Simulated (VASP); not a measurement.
## TaTiCN: equation of state with PBEsol

TaTiCN:

```xyz
4
Lattice="1.5466 0.8929 5.0848 -1.5466 0.8929 5.0848 0.0000 -1.7858 5.0848" Properties=species:S:1:pos:R:3 pbc="T T T"
Ta    0.0000    0.0000   11.3941
Ti    0.0000    0.0000    3.8806
N     0.0000    0.0000    7.6380
C     0.0000    0.0000   15.2231
```

The cell comes from a database or a generator and needn't be the stable form of this composition.

```yaml
Program: VASP 6.6.1
Task: equation of state
Functional: PBEsol
Potentials_or_basis: VASP PAW PBE potentials, release 64 (Ta_pv, Ti_sv, N, C)
Cutoff: 520 eV
k_mesh: 10 × 10 × 10
Occupations: fermi-dirac, width 0.05 eV
Spin: no spin polarisation
```

The equilibrium volume is 10.25 Å³/atom. The bulk modulus at fixed shape and positions is 316 GPa. The pressure derivative of the bulk modulus is 4.3.

Energy against volume, from the lowest point:
| volume (Å³/atom) | energy (meV/atom) |
| --- | --- |
| 9.901 | 11.90 |
| 10.112 | 1.36 |
| 10.322 | 0.00 |
| 10.533 | 6.88 |
| 10.744 | 21.17 |
| 10.954 | 42.11 |
| 11.165 | 69.01 |

All runs of the series together: 17 min on 1 thread of Intel(R) Xeon(R) 6975P-C (Granite Rapids), with other jobs on the host.

Caveat: the cell was scaled at fixed shape and fractional positions, which overstates the stiffness of a crystal with free parameters, most of all of layers and chains; the PAW data sets were made with another functional, which shifts forces and pressure a little. The run has no spin-orbit coupling, so splittings on Ta are missing.
